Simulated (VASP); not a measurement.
# MgScAlO4 (R3m) in VASP: notebook

MgScAlO4 is run at these levels: PBEsol; tasks: single point, relaxation of shape and atoms at fixed volume.

Everything below comes from runs of VASP 6.6.1. Logs are shortened: lines on timing, memory, paths and dates and some standing lists are left out, and cuts for length are marked.

## Step 1: The cell of the first run

Symmetry: R3m, No. 160, trigonal system. The conventional cell has a = 3.300 Å, b = 3.300 Å, c = 25.357 Å, α = 90.00°, β = 90.00°, γ = 120.00°. Mg (site symmetry 3m) has 5 O at 1.99 to 2.46 Å within 2.6 Å. Within 3.0 Å of Sc (site symmetry 3m) lie 7 O at 2.16 to 2.92 Å. Al (site symmetry 3m) has 5 O at 1.88 to 1.91 Å within 2.5 Å. Within 2.5 Å of O (site symmetry 3m) lie 3 Al at 1.91 Å and 1 Mg at 2.46 Å. O (site symmetry 3m) has 1 Al at 1.90 Å and 3 Mg at 1.99 Å within 2.5 Å. O (site symmetry 3m) has 1 Mg at 2.04 Å and 3 Sc at 2.17 Å and 3 O at 2.80 Å within 2.9 Å. Within 2.5 Å of O (site symmetry 3m) lie 1 Al at 1.88 Å and 3 Sc at 2.16 Å.

## Step 2: Single point, PBEsol (11.39 Å³/atom)

INCAR reads:

```
ALGO     = Normal         # electronic algorithm
EDIFF    = 1E-6           # SCF threshold, eV
ENCUT    = 520            # plane-wave cutoff, eV
GGA      = PS             # functional
ISIF     = 2              # what is computed and relaxed
ISMEAR   = 0              # smearing method
LASPH    = True           # aspherical terms in the spheres
LCHARG   = False          # write CHGCAR
LREAL    = False          # projectors in reciprocal space
LWAVE    = False          # write WAVECAR
NBANDS   = 29             # bands
NELM     = 60             # most SCF steps
PREC     = Accurate       # precision mode
SIGMA    = 0.02           # smearing width, eV
```

KPOINTS reads:

```
k-points
0
Gamma
  9 9 9
```

POSCAR reads:

```
MgScAlO4
1.0
    1.6501363987      0.9527066940      8.4524237233
   -1.6501363987      0.9527066940      8.4524237233
    0.0000000000     -1.9054133880      8.4524237233
Mg Sc Al O
1 1 1 4
Direct
    0.7827534118      0.7827534118      0.7827534118
    0.9948005350      0.9948005350      0.9948005350
    0.2136135251      0.2136135251      0.2136135251
    0.8796494168      0.8796494168      0.8796494168
    0.1388356669      0.1388356669      0.1388356669
    0.7021859567      0.7021859567      0.7021859567
    0.2878581476      0.2878581476      0.2878581476
```

Potentials or basis: VASP PAW PBE potentials, release 64 (Mg, Sc_sv, Al, O).

Launch:

```
$ cat potpaw_PBE.64/Mg/POTCAR potpaw_PBE.64/Sc_sv/POTCAR potpaw_PBE.64/Al/POTCAR potpaw_PBE.64/O/POTCAR > POTCAR
$ mpirun -np 1 vasp_std > vasp.out
```

OUTCAR:

```text
EDIFF = 1E-6
   ENCUT = 520
   GGA = PS
   ISIF = 2
   ISMEAR = 0
   LASPH = True
   LREAL = False
   NELM = 60
   PREC = Accurate

 ion  position               nearest neighbor table
   1  0.783  0.783  0.783-   5 1.99   5 1.99   5 1.99   6 2.04   4 2.46   3 3.12   3 3.12   3 3.12

   2  0.995  0.995  0.995-   7 2.16   7 2.16   7 2.16   6 2.17   6 2.17   6 2.17
   3  0.214  0.214  0.214-   7 1.88   5 1.90   4 1.91   4 1.91   4 1.91   1 3.12   1 3.12   1 3.12

   4  0.880  0.880  0.880-   3 1.91   3 1.91   3 1.91   1 2.46
   5  0.139  0.139  0.139-   3 1.90   1 1.99   1 1.99   1 1.99
   6  0.702  0.702  0.702-   1 2.04   2 2.17   2 2.17   2 2.17
   7  0.288  0.288  0.288-   3 1.88   2 2.16   2 2.16   2 2.16

  LATTYP: Found a trigonal (rhomboedric) cell.
 ALAT       =     8.6645292415
 COS(alpha) =     0.9274596344

  Lattice vectors:

 A1 = (   1.6501363987,   0.9527066940,   8.4524237233)
 A2 = (  -1.6501363987,   0.9527066940,   8.4524237233)
 A3 = (   0.0000000000,  -1.9054133880,   8.4524237233)

Analysis of symmetry for initial positions (statically):
=====================================================================
 Subroutine PRICEL returns:
 Original cell was already a primitive cell.

 Routine SETGRP: Setting up the symmetry group for a
 trigonal (rhombohedral) supercell.

 Subroutine GETGRP returns: Found  6 space group operations
 (whereof  6 operations were pure point group operations)
 out of a pool of 12 trial point group operations.

The static configuration has the point symmetry C_3v.

Analysis of symmetry for dynamics (positions and initial velocities):
=====================================================================
 Subroutine PRICEL returns:
 Original cell was already a primitive cell.

 Routine SETGRP: Setting up the symmetry group for a
 trigonal (rhombohedral) supercell.

 Subroutine GETGRP returns: Found  6 space group operations
 (whereof  6 operations were pure point group operations)
 out of a pool of 12 trial point group operations.

The dynamic configuration has the point symmetry C_3v.

 Subroutine INISYM returns: Found  6 space group operations
 (whereof  6 operations are pure point group operations),
 and found     1 'primitive' translations

----------------------------------------------------------------------------------------

                                     Primitive cell

  volume of cell :      79.7281

  direct lattice vectors                    reciprocal lattice vectors
     1.650136399  0.952706694  8.452423723     0.303005255  0.174940165  0.039436420
    -1.650136399  0.952706694  8.452423723    -0.303005255  0.174940165  0.039436420
     0.000000000 -1.905413388  8.452423723     0.000000000 -0.349880331  0.039436420

  length of vectors
     8.664529242  8.664529242  8.664529242     0.352095835  0.352095835  0.352095835

  position of ions in fractional coordinates (direct lattice)
     0.782753412  0.782753412  0.782753412
     0.994800535  0.994800535  0.994800535
     0.213613525  0.213613525  0.213613525
     0.879649417  0.879649417  0.879649417
     0.138835667  0.138835667  0.138835667
     0.702185957  0.702185957  0.702185957
     0.287858148  0.287858148  0.287858148

  ion indices of the primitive-cell ions
   primitive index   ion index
                 1           1
                 2           2
                 3           3
                 4           4
                 5           5
                 6           6
                 7           7

----------------------------------------------------------------------------------------

 KPOINTS: k-points

Automatic generation of k-mesh.
 Grid dimensions read from file:
 generate k-points for:    9    9    9

 Generating k-lattice:

  Cartesian coordinates                     Fractional coordinates (reciprocal lattice)
     0.033667251  0.019437796  0.004381824     0.111111111  0.000000000  0.000000000
    -0.033667251  0.019437796  0.004381824     0.000000000  0.111111111  0.000000000
     0.000000000 -0.038875592  0.004381824     0.000000000  0.000000000  0.111111111

  Length of vectors
     0.039121759  0.039121759  0.039121759

  Shift w.r.t. Gamma in fractional coordinates (k-lattice)
     0.000000000  0.000000000  0.000000000

 Subroutine IBZKPT returns following result:
 ===========================================

 Found     85 irreducible k-points:

 Following reciprocal coordinates:
            Coordinates               Weight
  0.000000  0.000000  0.000000      1.000000
  0.111111  0.000000  0.000000      6.000000
  0.222222  0.000000 -0.000000      6.000000
  0.333333  0.000000 -0.000000      6.000000
  0.444444  0.000000 -0.000000      6.000000
  0.111111  0.111111  0.000000      6.000000
[... 16 lines left out ...]
 -0.333333  0.333333  0.000000      6.000000
  0.444444  0.444444 -0.000000      6.000000
 [... further k-points ...]
[... 62 lines left out ...]
  free energy    TOTEN  =       -55.24947966 eV

  energy without entropy =      -55.24947966  energy(sigma->0) =      -55.24947966

 E-fermi :   2.7891     XC(G=0): -10.7011

 val. band max:        2.7032317866   @ k =  -0.3333   0.2222   0.0000
 cond. band min:       6.5914120185   @ k =   0.0000   0.0000   0.0000
 fundamental gap:      3.8881802319
 Fermi energy:         2.7890509447

 k-point     1 :       0.0000    0.0000    0.0000
  band No.  band energies     occupation
      1     -44.4601      2.00000
      2     -23.3137      2.00000
      3     -22.9862      2.00000
      4     -22.9862      2.00000
      5     -15.1523      2.00000
      6     -13.6830      2.00000
[... 21 lines left out ...]
     28      11.0104      0.00000
     29      12.1217      0.00000

 k-point     2 :       0.1111    0.0000    0.0000
  band No.  band energies     occupation
      1     -44.4549      2.00000
      2     -23.2998      2.00000
      3     -23.0442      2.00000
      4     -22.9959      2.00000
      5     -15.0689      2.00000
      6     -13.6076      2.00000
[... 21 lines left out ...]
     28      11.2772      0.00000
     29      12.5940      0.00000

 k-point     3 :       0.2222    0.0000   -0.0000
  band No.  band energies     occupation
      1     -44.4417      2.00000
      2     -23.2668      2.00000
      3     -23.1842      2.00000
      4     -23.0204      2.00000
      5     -14.8434      2.00000
      6     -13.4400      2.00000
[... 21 lines left out ...]
     28      11.9190      0.00000
     29      12.9720      0.00000

 k-point     4 :       0.3333    0.0000   -0.0000
  band No.  band energies     occupation
      1     -44.4265      2.00000
      2     -23.3484      2.00000
      3     -23.2169      2.00000
      4     -23.0481      2.00000
      5     -14.5506      2.00000
      6     -13.3071      2.00000
[... 21 lines left out ...]
     28      12.3592      0.00000
     29      12.8093      0.00000

 k-point     5 :       0.4444    0.0000   -0.0000
  band No.  band energies     occupation
      1     -44.4166      2.00000
      2     -23.4455      2.00000
      3     -23.1907      2.00000
      4     -23.0661      2.00000
      5     -14.3199      2.00000
      6     -13.2980      2.00000
[... 21 lines left out ...]
     28      12.0088      0.00000
     29      12.9914      0.00000
[... 510 lines left out ...]
     28      12.3661      0.00000
     29      13.0615      0.00000

 k-point    22 :      -0.4444    0.3333    0.0000
  band No.  band energies     occupation
      1     -44.4123      2.00000
      2     -23.3771      2.00000
      3     -23.1966      2.00000
      4     -23.1753      2.00000
      5     -14.2127      2.00000
      6     -13.2467      2.00000
[... 21 lines left out ...]
     28      12.7285      0.00000
     29      13.0982      0.00000

 k-point    23 :      -0.3333    0.3333    0.0000
  band No.  band energies     occupation
      1     -44.4097      2.00000
      2     -23.3029      2.00000
      3     -23.2957      2.00000
      4     -23.1765      2.00000
      5     -14.1398      2.00000
      6     -13.2684      2.00000
[... 21 lines left out ...]
     28      13.0135      0.00000
     29      13.1600      0.00000

 k-point    24 :       0.4444    0.4444   -0.0000
  band No.  band energies     occupation
      1     -44.4166      2.00000
      2     -23.4455      2.00000
      3     -23.1907      2.00000
      4     -23.0661      2.00000
      5     -14.3176      2.00000
      6     -13.3089      2.00000
[... 21 lines left out ...]
     28      12.0703      0.00000
     29      12.8486      0.00000

 [... further k-points ...]

------------------------ aborting loop because EDIFF is reached ----------------------------------------

  FORCE on cell =-STRESS in cart. coord.  units (eV):
  Direction    XX          YY          ZZ          XY          YZ          ZX
  --------------------------------------------------------------------------------------
  -------------------------------------------------------------------------------------
  Total       -4.3139069     -4.3139069     -4.3940041      0.0000000     -0.0000000      0.0000000
  in kB      -86.6901540    -86.6901540    -88.2997490      0.0000000     -0.0000000      0.0000000
  external PRESSURE =     -87.2266856 kB  Pullay stress =       0.0000000 kB

 VOLUME and BASIS-vectors are now :
 -----------------------------------------------------------------------------
  energy-cutoff  :      520.00
  volume of cell :       79.73
      direct lattice vectors                 reciprocal lattice vectors
     1.650136399  0.952706694  8.452423723     0.303005255  0.174940165  0.039436420
    -1.650136399  0.952706694  8.452423723    -0.303005255  0.174940165  0.039436420
     0.000000000 -1.905413388  8.452423723     0.000000000 -0.349880331  0.039436420

 POSITION                                       TOTAL-FORCE (eV/Angst)
 -----------------------------------------------------------------------------------
      0.00000      0.00000     19.84849         0.000000     -0.000000     -0.003597
      0.00000      0.00000     25.22543         0.000000     -0.000000      0.006814
      0.00000      0.00000      5.41666         0.000000     -0.000000      0.000203
      0.00000      0.00000     22.30551         0.000000     -0.000000     -0.008865
      0.00000      0.00000      3.52049         0.000000     -0.000000     -0.017618
      0.00000      0.00000     17.80552         0.000000     -0.000000      0.077039
      0.00000      0.00000      7.29930         0.000000      0.000000     -0.053976
 -----------------------------------------------------------------------------------
    total drift:                               -0.000000      0.000000     -0.000190

  FREE ENERGIE OF THE ION-ELECTRON SYSTEM (eV)
  ---------------------------------------------------
  free  energy   TOTEN  =       -55.2494796602 eV

  energy  without entropy=      -55.2494796602  energy(sigma->0) =      -55.24947966
```

Run time: 9.4 min. Hardware: 1 thread of Intel Xeon 6975P-C (Granite Rapids), shared host; peak memory 0.69 GiB.

Results:

| Item | Value |
| --- | --- |
| Free energy | -55.2495 eV |
| Pressure | -8.7 GPa |
| Largest force | 0.077 eV/Å |
| Band gap on the k mesh | 3.89 eV (least direct gap 3.93 eV) |

Forces in eV/Å, atoms in the order of the input:
```
Mg   0.000  0.000 -0.004
Sc   0.000  0.000  0.007
Al   0.000  0.000  0.000
O    0.000  0.000 -0.009
O    0.000  0.000 -0.018
O    0.000  0.000  0.077
O    0.000  0.000 -0.054
```

Caveat: the cell stands under tension; the PAW data sets were made with another functional, which shifts forces and pressure a little. A k mesh can miss the band edges.

## Step 3: Single point, PBEsol (11.82 Å³/atom)

This run uses another cell than the first one, of 11.82 Å³/atom.

INCAR reads:

```
SYSTEM = MgScAlO4
  ALGO = Normal
  EDIFF = 1E-7
  ENCUT = 520
  GGA = PS
  ISIF = 2
  ISMEAR = 0
  LASPH = .True.
  LCHARG = .False.
  LREAL = .False.
  LWAVE = .False.
  NBANDS = 29
  NELM = 60
  PREC = Accurate
  SIGMA = 0.02
```

KPOINTS reads:

```
k-points
0
Gamma
  9 9 9
  0 0 0
```

POSCAR reads:

```
MgScAlO4
1.0
    1.6697719558      0.9640432882      8.5663032179
   -1.6697719558      0.9640432882      8.5663032179
    0.0000000000     -1.9280865764      8.5663032179
Mg Sc Al O
1 1 1 4
Direct
    0.7829485931      0.7829485931      0.7829485931
    0.9944106778      0.9944106778      0.9944106778
    0.2137705984      0.2137705984      0.2137705984
    0.8798015757      0.8798015757      0.8798015757
    0.1393418424      0.1393418424      0.1393418424
    0.7016904431      0.7016904431      0.7016904431
    0.2877329295      0.2877329295      0.2877329295
```

Potentials or basis: VASP PAW PBE potentials, release 64 (Mg, Sc_sv, Al, O).

Launch:

```
$ cat potpaw_PBE.64/Mg/POTCAR potpaw_PBE.64/Sc_sv/POTCAR potpaw_PBE.64/Al/POTCAR potpaw_PBE.64/O/POTCAR > POTCAR
$ mpirun -np 1 vasp_std > vasp.out
```

Wall time 15 min (1 thread of Intel Xeon 6975P-C (Granite Rapids), shared host); peak memory 0.82 GiB.

Results (log left out):

* Free energy: -55.0431 eV
* Pressure: -13.4 GPa
* Largest force: 0.066 eV/Å
* Band gap on the k mesh: 3.65 eV (least direct gap 3.71 eV)

Forces on the atoms (eV/Å):
```
Mg   0.000  0.000  0.006
Sc   0.000  0.000  0.014
Al   0.000  0.000  0.008
O    0.000  0.000 -0.014
O    0.000  0.000 -0.022
O    0.000  0.000  0.066
O    0.000  0.000 -0.059
```

Stress tensor (GPa, compression positive):
```
-13.30   0.00   0.00
  0.00 -13.30   0.00
  0.00   0.00 -13.51
```

Levels at points of the mesh, in eV from the valence-band top:
| k point | band 18 | band 19 | band 20 | band 21 | band 22 | band 23 |
| --- | --- | --- | --- | --- | --- | --- |
| (0.00, 0.00, 0.00) | -0.21 | -0.21 | -0.06 | 3.65 | 4.63 | 4.63 |

Caveat: the cell stands under tension; the PAW data sets were made with another functional, which shifts forces and pressure a little. A k mesh can miss the band edges.

## Step 4: Relaxation of shape and atoms at fixed volume, PBEsol (9.46 Å³/atom)

This run uses another cell than the first one, of 9.46 Å³/atom.

INCAR reads:

```
SYSTEM = MgScAlO4
ALGO = Normal
EDIFF = 1E-7
EDIFFG = -0.01
ENCUT = 600
GGA = PS
IBRION = 2
ISIF = 4
ISMEAR = 0
LASPH = .True.
LCHARG = .False.
LREAL = .False.
LWAVE = .False.
NELM = 100
NSW = 50
PREC = Accurate
SIGMA = 0.02
```

KPOINTS is that of step 3.

POSCAR reads:

```
MgScAlO4
1.0
    1.5553147345      0.8979613807      7.8988011831
   -1.5553147345      0.8979613807      7.8988011831
    0.0000000000     -1.7959227613      7.8988011831
Mg Sc Al O
1 1 1 4
Direct
    0.7828246489      0.7828246489      0.7828246489
    0.9961991925      0.9961991925      0.9961991925
    0.2130078702      0.2130078702      0.2130078702
    0.8789070498      0.8789070498      0.8789070498
    0.1368678515      0.1368678515      0.1368678515
    0.7037712164      0.7037712164      0.7037712164
    0.2881188306      0.2881188306      0.2881188306
```

Launch:

```
$ cat potpaw_PBE.64/Mg/POTCAR potpaw_PBE.64/Sc_sv/POTCAR potpaw_PBE.64/Al/POTCAR potpaw_PBE.64/O/POTCAR > POTCAR
$ mpirun -np 1 vasp_std > vasp.out
```

Wall time 63 min (1 thread of Intel Xeon 6975P-C (Granite Rapids), shared host); peak memory 0.9 GiB.

The run converged. Its results:

* Free energy: -54.6135 eV
* Energy gained by relaxing: 0.4 meV/atom
* Ionic steps: 8
* Pressure after relaxing: 29.3 GPa
* Largest force after relaxing: 0.007 eV/Å
* Band gap on the k mesh: 4.94 eV (least direct gap 5.10 eV)

Forces on the atoms (eV/Å):
```
Mg   0.000  0.000 -0.006
Sc   0.000  0.000 -0.005
Al   0.000  0.000 -0.007
O    0.000  0.000  0.004
O    0.000  0.000  0.006
O    0.000  0.000  0.004
O    0.000  0.000  0.005
```

Stress tensor (GPa, compression positive):
```
29.33  0.00  0.00
 0.00 29.33  0.00
 0.00  0.00 29.25
```

Step by step:
```csv
step,energy change (eV),largest force (eV/Å),pressure (GPa),volume (Å³)
1,0.0000,0.2399,29.58,66.19
2,-0.0011,0.1846,29.36,66.19
3,-0.0015,0.1212,29.43,66.19
4,-0.0020,0.0711,29.35,66.19
5,-0.0021,0.0614,29.36,66.19
6,-0.0024,0.0498,29.34,66.19
7,-0.0024,0.0562,29.32,66.19
8,-0.0026,0.0071,29.31,66.19
```

Final structure:
```
CELL_PARAMETERS angstrom
1.55670 0.89876 7.88475
-1.55670 0.89876 7.88475
0.00000 -1.79752 7.88475
ATOMIC_POSITIONS crystal
Mg 0.78313 0.78313 0.78313
Sc 0.99663 0.99663 0.99663
Al 0.21281 0.21281 0.21281
O 0.87852 0.87852 0.87852
O 0.13633 0.13633 0.13633
O 0.70424 0.70424 0.70424
O 0.28804 0.28804 0.28804
```

Levels at points of the mesh, in eV from the valence-band top:
```tsv
k point	band 18	band 19	band 20	band 21	band 22	band 23
(0.00, 0.00, 0.00)	-0.27	-0.27	0.00	5.10	5.40	5.40
```

Caveat: the PAW data sets were made with another functional, which shifts forces and pressure a little. A k mesh can miss the band edges.

## Step 5: Overview

| task | cell | cutoff (eV) | gap on the mesh (eV) | pressure (GPa) | largest force (eV/Å) |
| --- | --- | --- | --- | --- | --- |
| single point | a = 8.665 Å, angles 22.0°, 7 atoms, atomic positions A | 520 | 3.89 | -8.7 | 0.08 |
| single point | a = 8.781 Å, angles 21.9°, 7 atoms, atomic positions B | 520 | 3.65 | -13.4 | 0.07 |
| relaxation of shape and atoms at fixed volume | relaxed from a = 8.100 Å, angles 22.1°, 7 atoms, atomic positions C | 600 | 4.94 | 29.3 | 0.01 |

Alike in all rows: level PBEsol; potentials or basis VASP PAW PBE potentials, release 64 (Mg, Sc_sv, Al, O); no spin polarisation; k mesh 9 × 9 × 9; smearing gaussian 0.02 eV.

Caveats: the PAW data sets were made with another functional, which shifts forces and pressure a little; the cell stands under tension (at least some runs).

Absolute energies hang on the potentials; compare differences alone.
